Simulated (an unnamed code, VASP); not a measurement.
# BAs in two plane-wave programs, part 2 of 2

One calculation is typed for both programs; each brings its own data sets. How far apart do they land? The cell is taken from a series of runs on this material, whose earlier steps may have relaxed, scaled, displaced or heated it; both programs get it as it stands.

VASP 6.6.1 and the unnamed code.

So far: The structure; the unnamed code: zone-centre phonons, LDA.

**3. VASP: zone-centre phonons, LDA**

Level of this step: LDA; plane waves and PAW (B, As) (VASP).

The same cell, functional (in two slightly different forms) and mesh now go to VASP, with its own data sets.

Lines of VASP's logs that name or quote its potential files are left out.

Input file INCAR:

```
SYSTEM = BAs
PREC = Accurate
ENCUT = 500
EDIFF = 1E-08
NELM = 120
ISMEAR = 0
SIGMA = 0.01
LREAL = .FALSE.
ALGO = Normal
GGA = PW92
NBANDS = 10
LORBIT = 11
LWAVE = .FALSE.
LCHARG = .FALSE.
ISIF = 2
IBRION = 8
LEPSILON = .TRUE.
LASPH = .TRUE.
GGA_COMPAT = .FALSE.
EFERMI = MIDGAP
KPAR = 2
```

Input file POSCAR:

```
BAs
1.0
    0.0000000000      2.3660417805      2.3660417805
    2.3660417805      0.0000000000      2.3660417805
    2.3660417805      2.3660417805      0.0000000000
B As
1 1
Direct
    0.0000000000      0.0000000000      0.0000000000
    0.2500000000      0.2500000000      0.2500000000
```

Input file KPOINTS:

```
Automatic mesh
0
Gamma
12 12 12
0 0 0
```

The projector-augmented-wave data sets are B and As (LDA family, release 64).

On the command line:

```console
$ mpirun -np 2 vasp_std
```

Numbers of over 12 decimals in the logs are rounded to 6 here.

Log:

```text
[banner, memory and clock lines left out]
running    2 mpi-ranks, on    1 nodes
 distrk:  each k-point on    1 cores,    2 groups
 distr:  one band on    1 cores,    1 groups

 POSCAR found type information on POSCAR B As
 POSCAR found :  2 types and       2 ions
|                                                                             |
|               ----> ADVICE to this user running VASP <----                  |
|                                                                             |
|     You enforced a specific xc type in the INCAR file but a different       |
|     [... a line on the potential file left out ...]
|     I HOPE YOU KNOW WHAT YOU ARE DOING!                                     |
|                                                                             |

 LDA part: xc-table for (Slater(with rela. corr.)+PW92), standard interpolation
 POSCAR, INCAR and KPOINTS ok, starting setup
 FFT: planning ... GRIDC
 FFT: planning ... GRID_SOFT
 FFT: planning ... GRID
 WAVECAR not read
 entering main loop
       N       E                     dE             d eps       ncg     rms          rms(c)
DAV:   1     0.103016999879E+02    0.10302E+02   -0.38126E+03  1440   0.685E+02
DAV:   2    -0.131175462440E+02   -0.23419E+02   -0.22272E+02  1988   0.105E+02
DAV:   3    -0.137104763160E+02   -0.59293E+00   -0.59175E+00  1710   0.171E+01
DAV:   4    -0.137121370835E+02   -0.16608E-02   -0.16607E-02  1748   0.967E-01
DAV:   5    -0.137121396739E+02   -0.25904E-05   -0.25904E-05  1676   0.390E-02    0.522E+00
DAV:   6    -0.130287407844E+02    0.68340E+00   -0.18453E+00  1558   0.597E+00    0.246E+00
DAV:   7    -0.129412208107E+02    0.87520E-01   -0.21875E-01  1728   0.250E+00    0.903E-01
DAV:   8    -0.129276325207E+02    0.13588E-01   -0.25335E-02  1568   0.889E-01    0.104E-01
DAV:   9    -0.129276575331E+02   -0.25012E-04   -0.73399E-04  1660   0.182E-01    0.597E-02
DAV:  10    -0.129276637723E+02   -0.62392E-05   -0.85192E-05  1558   0.555E-02    0.141E-02
DAV:  11    -0.129276651932E+02   -0.14210E-05   -0.16688E-06  1758   0.944E-03    0.131E-02
DAV:  12    -0.129276650313E+02    0.16196E-06   -0.79947E-07  1602   0.397E-03    0.295E-03
DAV:  13    -0.129276650336E+02   -0.23360E-08   -0.30011E-08  1650   0.127E-03
   1 F= -.12927665E+02 E0= -.12927665E+02  d E =0.000000E+00
 Linear response reoptimize wavefunctions to high precision
DAV:   1    -0.129276650328E+02    0.81150E-09   -0.58363E-09  1620   0.354E-04
DAV:   2    -0.129276650328E+02   -0.24784E-10   -0.12973E-10   908   0.959E-05
 Linear response G [H, r] |phi>, progress :
  Direction:   1
       N       E                     dE             d eps       ncg     rms
RMM:   1    -0.477377642326E+02   -0.47738E+02   -0.63747E+01  3641   0.456E+01
RMM:   2    -0.365910446123E+02    0.11147E+02   -0.30253E+00  2382   0.111E+01
RMM:   3    -0.365838739971E+02    0.71706E-02   -0.47695E-02  2492   0.887E-01
RMM:   4    -0.365816625232E+02    0.22115E-02   -0.25664E-03  2557   0.957E-02
RMM:   5    -0.365814558950E+02    0.20663E-03   -0.25030E-04  2564   0.111E-02
RMM:   6    -0.365814342051E+02    0.21690E-04   -0.28996E-05  2560   0.181E-03
RMM:   7    -0.365814321820E+02    0.20231E-05   -0.87099E-06  2362   0.590E-04
RMM:   8    -0.365814319462E+02    0.23577E-06   -0.30773E-06  2165   0.450E-04
RMM:   9    -0.365814320343E+02   -0.88063E-07   -0.42204E-06  2036   0.436E-04
RMM:  10    -0.365814313022E+02    0.73213E-06    0.62076E-06  1819   0.437E-04
RMM:  11    -0.365814337842E+02   -0.24820E-05   -0.58184E-05  1687   0.437E-04
 Linear response G [H, r] |phi>, progress :
  Direction:   2
       N       E                     dE             d eps       ncg     rms
RMM:   1    -0.463008754322E+02   -0.46301E+02   -0.82090E+01  3635   0.434E+01
RMM:   2    -0.381097379296E+02    0.81911E+01   -0.19968E+00  2352   0.949E+00
RMM:   3    -0.381145522189E+02   -0.48143E-02   -0.36460E-02  2515   0.716E-01
RMM:   4    -0.381125666988E+02    0.19855E-02   -0.24350E-03  2548   0.767E-02
RMM:   5    -0.381123648238E+02    0.20187E-03   -0.23684E-04  2577   0.896E-03
RMM:   6    -0.381123435379E+02    0.21286E-04   -0.20839E-05  2544   0.147E-03
RMM:   7    -0.381123414668E+02    0.20710E-05   -0.75003E-08  2330   0.466E-04
RMM:   8    -0.381123412149E+02    0.25194E-06    0.22827E-06  2176   0.351E-04
RMM:   9    -0.381123411946E+02    0.20281E-07    0.21203E-08  2072   0.340E-04
RMM:  10    -0.381123412775E+02   -0.82927E-07   -0.16322E-05  1873   0.340E-04
RMM:  11    -0.381123411809E+02    0.96595E-07   -0.30758E-05  1732   0.339E-04
 Linear response G [H, r] |phi>, progress :
  Direction:   3
       N       E                     dE             d eps       ncg     rms
RMM:   1    -0.254713280311E+02   -0.25471E+02    0.11689E+02  3443   0.428E+01
RMM:   2    -0.223684485821E+02    0.31029E+01   -0.23787E+00  2342   0.980E+00
RMM:   3    -0.223633317908E+02    0.51168E-02   -0.28543E-02  2488   0.891E-01
RMM:   4    -0.223631648101E+02    0.16698E-03   -0.23139E-04  2568   0.993E-02
RMM:   5    -0.223631692785E+02   -0.44684E-05    0.29525E-07  2534   0.122E-02
RMM:   6    -0.223631698468E+02   -0.56826E-06    0.65423E-07  2544   0.178E-03
RMM:   7    -0.223631699123E+02   -0.65528E-07    0.64419E-07  2312   0.452E-04
RMM:   8    -0.223631699098E+02    0.25080E-08    0.10131E-06  2108   0.281E-04
[...]
change of polarisation eV/A/(eV/A) component  3 :     0.188    -0.249     0.660
 dielectric tensor                  component  3 :     1.286    -1.699     5.506
 Linear response to external field, progress :
  Direction:   1
       N       E                     dE             d eps       ncg     rms          rms(c)
RMM:   1    -0.649110883525E+00   -0.64911E+00   -0.29311E+00 12641   0.296E+00
RMM:   2    -0.663782921257E+00   -0.14672E-01   -0.67303E-03  9272   0.402E-01    0.124E+00
RMM:   3    -0.648799295098E+00    0.14984E-01   -0.61740E-03  9455   0.451E-01    0.710E-01
RMM:   4    -0.669551404680E+00   -0.20752E-01   -0.80359E-03  9304   0.531E-01    0.729E-02
RMM:   5    -0.672766880680E+00   -0.32155E-02   -0.12853E-04  9587   0.722E-02    0.844E-03
RMM:   6    -0.672877114119E+00   -0.11023E-03   -0.74471E-07  9724   0.651E-03    0.449E-03
RMM:   7    -0.672936052832E+00   -0.58939E-04   -0.16442E-07  9760   0.284E-03    0.281E-04
RMM:   8    -0.672943935729E+00   -0.78829E-05   -0.39829E-09  9426   0.214E-04    0.106E-04
RMM:   9    -0.672941146275E+00    0.27895E-05   -0.14315E-09  8837   0.990E-05    0.222E-05
RMM:  10    -0.672941261414E+00   -0.11514E-06    0.53490E-10  5532   0.256E-05    0.401E-06
 change of polarisation eV/A/(eV/A) component  1 :     1.266     0.328     0.203
 dielectric tensor                  component  1 :     9.645     2.240     1.388
 Linear response to external field, progress :
  Direction:   2
       N       E                     dE             d eps       ncg     rms          rms(c)
RMM:   1    -0.649112839533E+00   -0.64911E+00   -0.29311E+00 12638   0.296E+00
RMM:   2    -0.663783344671E+00   -0.14671E-01   -0.66913E-03  9269   0.402E-01    0.124E+00
RMM:   3    -0.648799316503E+00    0.14984E-01   -0.61718E-03  9452   0.451E-01    0.710E-01
RMM:   4    -0.669551330475E+00   -0.20752E-01   -0.80322E-03  9308   0.531E-01    0.729E-02
RMM:   5    -0.672766774982E+00   -0.32154E-02   -0.12816E-04  9589   0.721E-02    0.844E-03
RMM:   6    -0.672877128439E+00   -0.11035E-03   -0.71934E-07  9725   0.651E-03    0.449E-03
RMM:   7    -0.672936064358E+00   -0.58936E-04   -0.16305E-07  9761   0.284E-03    0.281E-04
RMM:   8    -0.672943926033E+00   -0.78617E-05   -0.70203E-10  9433   0.214E-04    0.106E-04
RMM:   9    -0.672941141696E+00    0.27843E-05    0.24990E-10  8871   0.992E-05    0.224E-05
RMM:  10    -0.672941266397E+00   -0.12470E-06    0.12761E-09  5523   0.254E-05    0.478E-06
 change of polarisation eV/A/(eV/A) component  2 :     0.270     1.266     0.203
 dielectric tensor                  component  2 :     1.842     9.645     1.385
 Linear response to external field, progress :
  Direction:   3
       N       E                     dE             d eps       ncg     rms          rms(c)
RMM:   1    -0.649124975863E+00   -0.64912E+00   -0.29312E+00 12639   0.296E+00
RMM:   2    -0.663782566408E+00   -0.14658E-01   -0.67373E-03  9272   0.402E-01    0.124E+00
RMM:   3    -0.648799296551E+00    0.14983E-01   -0.61774E-03  9454   0.451E-01    0.710E-01
RMM:   4    -0.669551054520E+00   -0.20752E-01   -0.80384E-03  9304   0.531E-01    0.729E-02
RMM:   5    -0.672766949271E+00   -0.32159E-02   -0.12841E-04  9587   0.722E-02    0.844E-03
RMM:   6    -0.672877110723E+00   -0.11016E-03   -0.75433E-07  9722   0.651E-03    0.448E-03
RMM:   7    -0.672936048728E+00   -0.58938E-04   -0.16828E-07  9754   0.284E-03    0.281E-04
RMM:   8    -0.672943914232E+00   -0.78655E-05   -0.33208E-09  9459   0.213E-04    0.106E-04
RMM:   9    -0.672941130008E+00    0.27842E-05    0.81743E-11  8841   0.993E-05    0.225E-05
RMM:  10    -0.672941260033E+00   -0.13002E-06    0.26341E-10  5571   0.254E-05    0.494E-06
 change of polarisation eV/A/(eV/A) component  3 :     0.223     0.308     1.266
 dielectric tensor                  component  3 :     1.520     2.107     9.645
 Linear response DOF=           2
 Linear response progress:
  Degree of freedom:   1/  2
       N       E                     dE             d eps       ncg     rms          rms(c)
RMM:   1    -0.440588196312E-01   -0.44059E-01    0.19627E-04 13253   0.109E+00
RMM:   2    -0.411016880580E-01    0.29571E-02   -0.12236E-03  8803   0.216E-01    0.103E-01
RMM:   3    -0.411366118327E-01   -0.34924E-04   -0.23426E-04  9235   0.698E-02    0.538E-02
RMM:   4    -0.414266992819E-01   -0.29009E-03   -0.19365E-04  9030   0.646E-02    0.749E-03
RMM:   5    -0.414002253069E-01    0.26474E-04   -0.55417E-06  9578   0.701E-03    0.726E-04
RMM:   6    -0.413976544452E-01    0.25709E-05   -0.12606E-07  9543   0.557E-04    0.273E-04
RMM:   7    -0.413969451596E-01    0.70929E-06   -0.58518E-08  9756   0.251E-04    0.486E-05
RMM:   8    -0.413970294534E-01   -0.84294E-07    0.24867E-08  9824   0.470E-05    0.136E-05
RMM:   9    -0.413969874065E-01    0.42047E-07    0.37812E-08 10215   0.276E-05    0.170E-06
RMM:  10    -0.413969906686E-01   -0.32621E-08    0.17045E-08  9087   0.186E-05    0.547E-07
 first order change of Fermi-energy  -0.23969E+01
 force on displaced ion       1 direction 1 : -17.248  -0.000  -0.000
 Born effective charge ion    1 direction 1 :  -0.580   0.000   0.000
 Linear response progress:
  Degree of freedom:   2/  2
       N       E                     dE             d eps       ncg     rms          rms(c)
RMM:   1    -0.400791426379E-01   -0.40079E-01    0.29176E-02 13411   0.115E+00
RMM:   2    -0.377262336472E-01    0.23529E-02   -0.41880E-04  8917   0.215E-01    0.978E-02
RMM:   3    -0.376551719990E-01    0.71062E-04    0.93446E-05  9527   0.266E-02    0.572E-02
RMM:   4    -0.376911399006E-01   -0.35968E-04    0.75739E-05  9348   0.298E-02    0.316E-03
RMM:   5    -0.376943370141E-01   -0.31971E-05    0.84146E-06  9781   0.250E-03    0.860E-04
RMM:   6    -0.376916822733E-01    0.26547E-05   -0.11448E-08  9718   0.458E-04    0.132E-04
RMM:   7    -0.376911869000E-01    0.49537E-06   -0.31604E-07 10059   0.777E-05    0.485E-05
RMM:   8    -0.376911170204E-01    0.69880E-07   -0.21157E-07  9586   0.316E-05    0.135E-05
RMM:   9    -0.376911502289E-01   -0.33208E-07   -0.15673E-07 10184   0.199E-05    0.719E-07
RMM:  10    -0.376911559714E-01   -0.57425E-08   -0.16834E-07  7570   0.158E-05    0.253E-07
RMM:  11    -0.376911559260E-01    0.45372E-10   -0.16662E-07  6280   0.158E-05    0.557E-08
 first order change of Fermi-energy   0.23971E+01
 force on displaced ion       2 direction 1 : -17.255  -0.000  -0.000
 Born effective charge ion    2 direction 1 :   0.575   0.000   0.000
 Born effective charges drift removed
 Linear response finished
```

OUTCAR, selected parts (step 3):

```text
ion  position               nearest neighbor table
   1  0.000  0.000  0.000-   2 2.05   2 2.05   2 2.05   2 2.05
   2  0.250  0.250  0.250-   1 2.05   1 2.05   1 2.05   1 2.05

  LATTYP: Found a face centered cubic cell.
 ALAT       =     4.7320835610

 Subroutine GETGRP returns: Found 24 space group operations
 (whereof 24 operations were pure point group operations)

The static configuration has the point symmetry T_d .

 Found     72 irreducible k-points:

   k-points           NKPTS =     72   k-points in BZ     NKDIM =     72   number of bands    NBANDS=     10

   dimension x,y,z NGX =    24 NGY =   24 NGZ =   24
   dimension x,y,z NGXF=    48 NGYF=   48 NGZF=   48

   ENCUT  =  500.0 eV  36.75 Ry    6.06 a.u.   6.10  6.10  6.10*2*pi/ulx,y,z

   NELECT =       8.0000    total number of electrons

 k-points in reciprocal lattice and weights: Automatic mesh
   0.00000000  0.00000000  0.00000000       0.001
   0.08333333  0.00000000  0.00000000       0.005
   0.16666667  0.00000000  0.00000000       0.005
   0.25000000  0.00000000  0.00000000       0.005
   0.33333333  0.00000000  0.00000000       0.005
   0.41666667  0.00000000  0.00000000       0.005
   0.50000000  0.00000000  0.00000000       0.002
   0.08333333  0.08333333  0.00000000       0.003
   0.16666667  0.08333333  0.00000000       0.014
[...]
-0.33333333  0.50000000  0.16666667       0.007
  -0.25000000  0.50000000  0.25000000       0.003

 average (electrostatic) potential at core
       1 -31.5902       2 -51.7076

  Total        0.1365919      0.1365919      0.1365919      0.0000000      0.0000000      0.0000000
  in kB        8.2611105      8.2611105      8.2611105      0.0000000      0.0000000      0.0000000
  external PRESSURE =       8.2611105 kB  Pullay stress =       0.0000000 kB

  energy-cutoff  :      500.00
  volume of cell :       26.49
      direct lattice vectors                 reciprocal lattice vectors
     0.000000000  2.366041780  2.366041780    -0.211323403  0.211323403  0.211323403
     2.366041780  0.000000000  2.366041780     0.211323403 -0.211323403  0.211323403
     2.366041780  2.366041780  0.000000000     0.211323403  0.211323403 -0.211323403

 POSITION                                       TOTAL-FORCE (eV/Angst)
 -----------------------------------------------------------------------------------
      0.00000      0.00000      0.00000         0.000000      0.000000     -0.000000
      1.18302      1.18302      1.18302        -0.000000     -0.000000      0.000000
 -----------------------------------------------------------------------------------
    total drift:                                0.000000      0.000000      0.000000

 MACROSCOPIC STATIC DIELECTRIC TENSOR (including local field effects in DFT)
 ------------------------------------------------------
           9.644725    -0.000000    -0.000000
           0.000000     9.644725    -0.000000
           0.000000     0.000000     9.644725
 ------------------------------------------------------

 PIEZOELECTRIC TENSOR (including local field effects)  for field in x, y, z        (C/m^2)
          XX          YY          ZZ          XY          YZ          ZX
  --------------------------------------------------------------------------------
  x     0.00000     0.00000     0.00000     0.00000     0.12502     0.00000
  y    -0.00000    -0.00000    -0.00000     0.00000     0.00000     0.12502
  z     0.00000     0.00000    -0.00000     0.12502     0.00000     0.00000

 BORN EFFECTIVE CHARGES (including local field effects) (in |e|, cummulative output)
 ---------------------------------------------------------------------------------
 ion    1
    1    -0.57939     0.00000     0.00000
    2    -0.00000    -0.57939     0.00000
    3     0.00000    -0.00000    -0.57939
 ion    2
    1     0.57939    -0.00000    -0.00000
    2     0.00000     0.57939    -0.00000
    3    -0.00000     0.00000     0.57939

 Eigenvectors and eigenvalues of the dynamical matrix
 ----------------------------------------------------

   1 f  =   21.123391 THz   132.722178 2PiTHz  704.600468 cm-1    87.359285 meV
             X         Y         Z           dx          dy          dz
      0.000000  0.000000  0.000000     0.000000    0.934801    0.000000
      1.183021  1.183021  1.183021     0.000000   -0.355171    0.000000

   2 f  =   21.123391 THz   132.722178 2PiTHz  704.600468 cm-1    87.359285 meV
             X         Y         Z           dx          dy          dz
      0.000000  0.000000  0.000000     0.934801    0.000000    0.000000
      1.183021  1.183021  1.183021    -0.355171    0.000000    0.000000

   3 f  =   21.123391 THz   132.722178 2PiTHz  704.600468 cm-1    87.359285 meV
             X         Y         Z           dx          dy          dz
      0.000000  0.000000  0.000000     0.000000    0.000000    0.934801
      1.183021  1.183021  1.183021     0.000000    0.000000   -0.355171

   4 f/i=    0.001448 THz     0.009096 2PiTHz    0.048289 cm-1     0.005987 meV
             X         Y         Z           dx          dy          dz
      0.000000  0.000000  0.000000     0.000000   -0.355171    0.000000
      1.183021  1.183021  1.183021     0.000000   -0.934801    0.000000

   5 f/i=    0.001448 THz     0.009096 2PiTHz    0.048289 cm-1     0.005987 meV
             X         Y         Z           dx          dy          dz
      0.000000  0.000000  0.000000    -0.355171    0.000000    0.000000
      1.183021  1.183021  1.183021    -0.934801    0.000000    0.000000

   6 f/i=    0.001448 THz     0.009096 2PiTHz    0.048289 cm-1     0.005987 meV
             X         Y         Z           dx          dy          dz
      0.000000  0.000000  0.000000     0.000000    0.000000   -0.355171
      1.183021  1.183021  1.183021     0.000000    0.000000   -0.934801

 MACROSCOPIC STATIC DIELECTRIC TENSOR IONIC CONTRIBUTION
 ------------------------------------------------------
           0.132919     0.000000    -0.000000
           0.000000     0.132919     0.000000
          -0.000000     0.000000     0.132919
 ------------------------------------------------------

 ELASTIC MODULI CONTR FROM IONIC RELAXATION (kBar)
 Direction    XX          YY          ZZ          XY          YZ          ZX
 --------------------------------------------------------------------------------
 XX          -0.0000     -0.0000      0.0000      0.0000     -0.0000      0.0000
 YY          -0.0000     -0.0000     -0.0000      0.0000      0.0000      0.0000
 ZZ           0.0000     -0.0000     -0.0000     -0.0000      0.0000      0.0000
 XY           0.0000      0.0000     -0.0000   -210.2160      0.0000      0.0000
 YZ          -0.0000      0.0000      0.0000      0.0000   -210.2160      0.0000
 ZX           0.0000      0.0000      0.0000      0.0000      0.0000   -210.2160
 --------------------------------------------------------------------------------

 PIEZOELECTRIC TENSOR IONIC CONTR  for field in x, y, z        (C/m^2)
          XX          YY          ZZ          XY          YZ          ZX
  --------------------------------------------------------------------------------
  x    -0.00000     0.00000     0.00000     0.00000    -0.15729     0.00000
  y     0.00000     0.00000     0.00000     0.00000    -0.00000    -0.15729
  z     0.00000     0.00000    -0.00000    -0.15729     0.00000    -0.00000
```

**4. Side by side**

Known differences besides the potentials themselves: fixed occupations in the unnamed code, narrow Gaussian smearing in VASP; VASP's run holds the zone centre alone; VASP's response is taken on the typed mesh, the unnamed code refines its own for the field response alone; the data sets hold 18 valence electrons in the unnamed code (on its default PAW (the set named soft_2) files) and 8 in VASP; the cutoff is 420 eV in the unnamed code and 500 eV in VASP; VASP's log shows a relativistic correction to its local exchange, the unnamed code's none. Total energies have different zeros and are not compared.

Both answers:

```tsv
quantity	unnamed code	VASP	difference
ε∞ xx	9.66	9.64	+0.17 %
ε∞ yy	9.66	9.64	+0.17 %
ε∞ zz	9.66	9.64	+0.17 %
Born charge of B1 (mean of the diagonal) (e)	-0.54	-0.58	+0.04
Born charge of As2 (mean of the diagonal) (e)	0.54	0.58	-0.04
optical mode 1 to 3 (cm⁻¹)	700.0	704.6	-0.65 %
```

Modes are paired by rising frequency, not by their patterns, so a pair may set unlike modes beside each other; they are those without the splitting of longitudinal modes.

**5. Results**

```json
{
 "r.m.s. difference of the optical zone-centre modes, each program's sorted by frequency (zone-centre phonons, LDA)": "4.6 cm⁻¹",
 "difference in optical mode 1 to 3 (zone-centre phonons, LDA)": "-0.7 %"
}
```

What this shows: The r.m.s. difference of the optical zone-centre modes, each program's sorted by frequency is 4.6 cm⁻¹ (zone-centre phonons, LDA). The data sets hold unlike numbers of valence electrons (18 in the unnamed code and 8 in VASP), so part of the differences may come from the potentials. Among the rows given in per cent, the largest difference of the zone-centre phonons, LDA pair is in optical mode 1 to 3, -0.7 %. How closely two codes agree says nothing of how well the functional describes the real material.

[Lines on the potential files, build, host, timing and source positions are cut from VASP's logs without a mark.]

[Logs are printed without paths, hosts, clocks, repeated set-up lines and the standing remarks that a program may print on its own settings, such as how far it seeks lower states.]

[Hosts, paths, dates, database ids (printed as entryN), source tags and the programs' standing remarks are cut or masked in the printed files.]

[VASP runs that did not converge can be left out without a line of their own.]
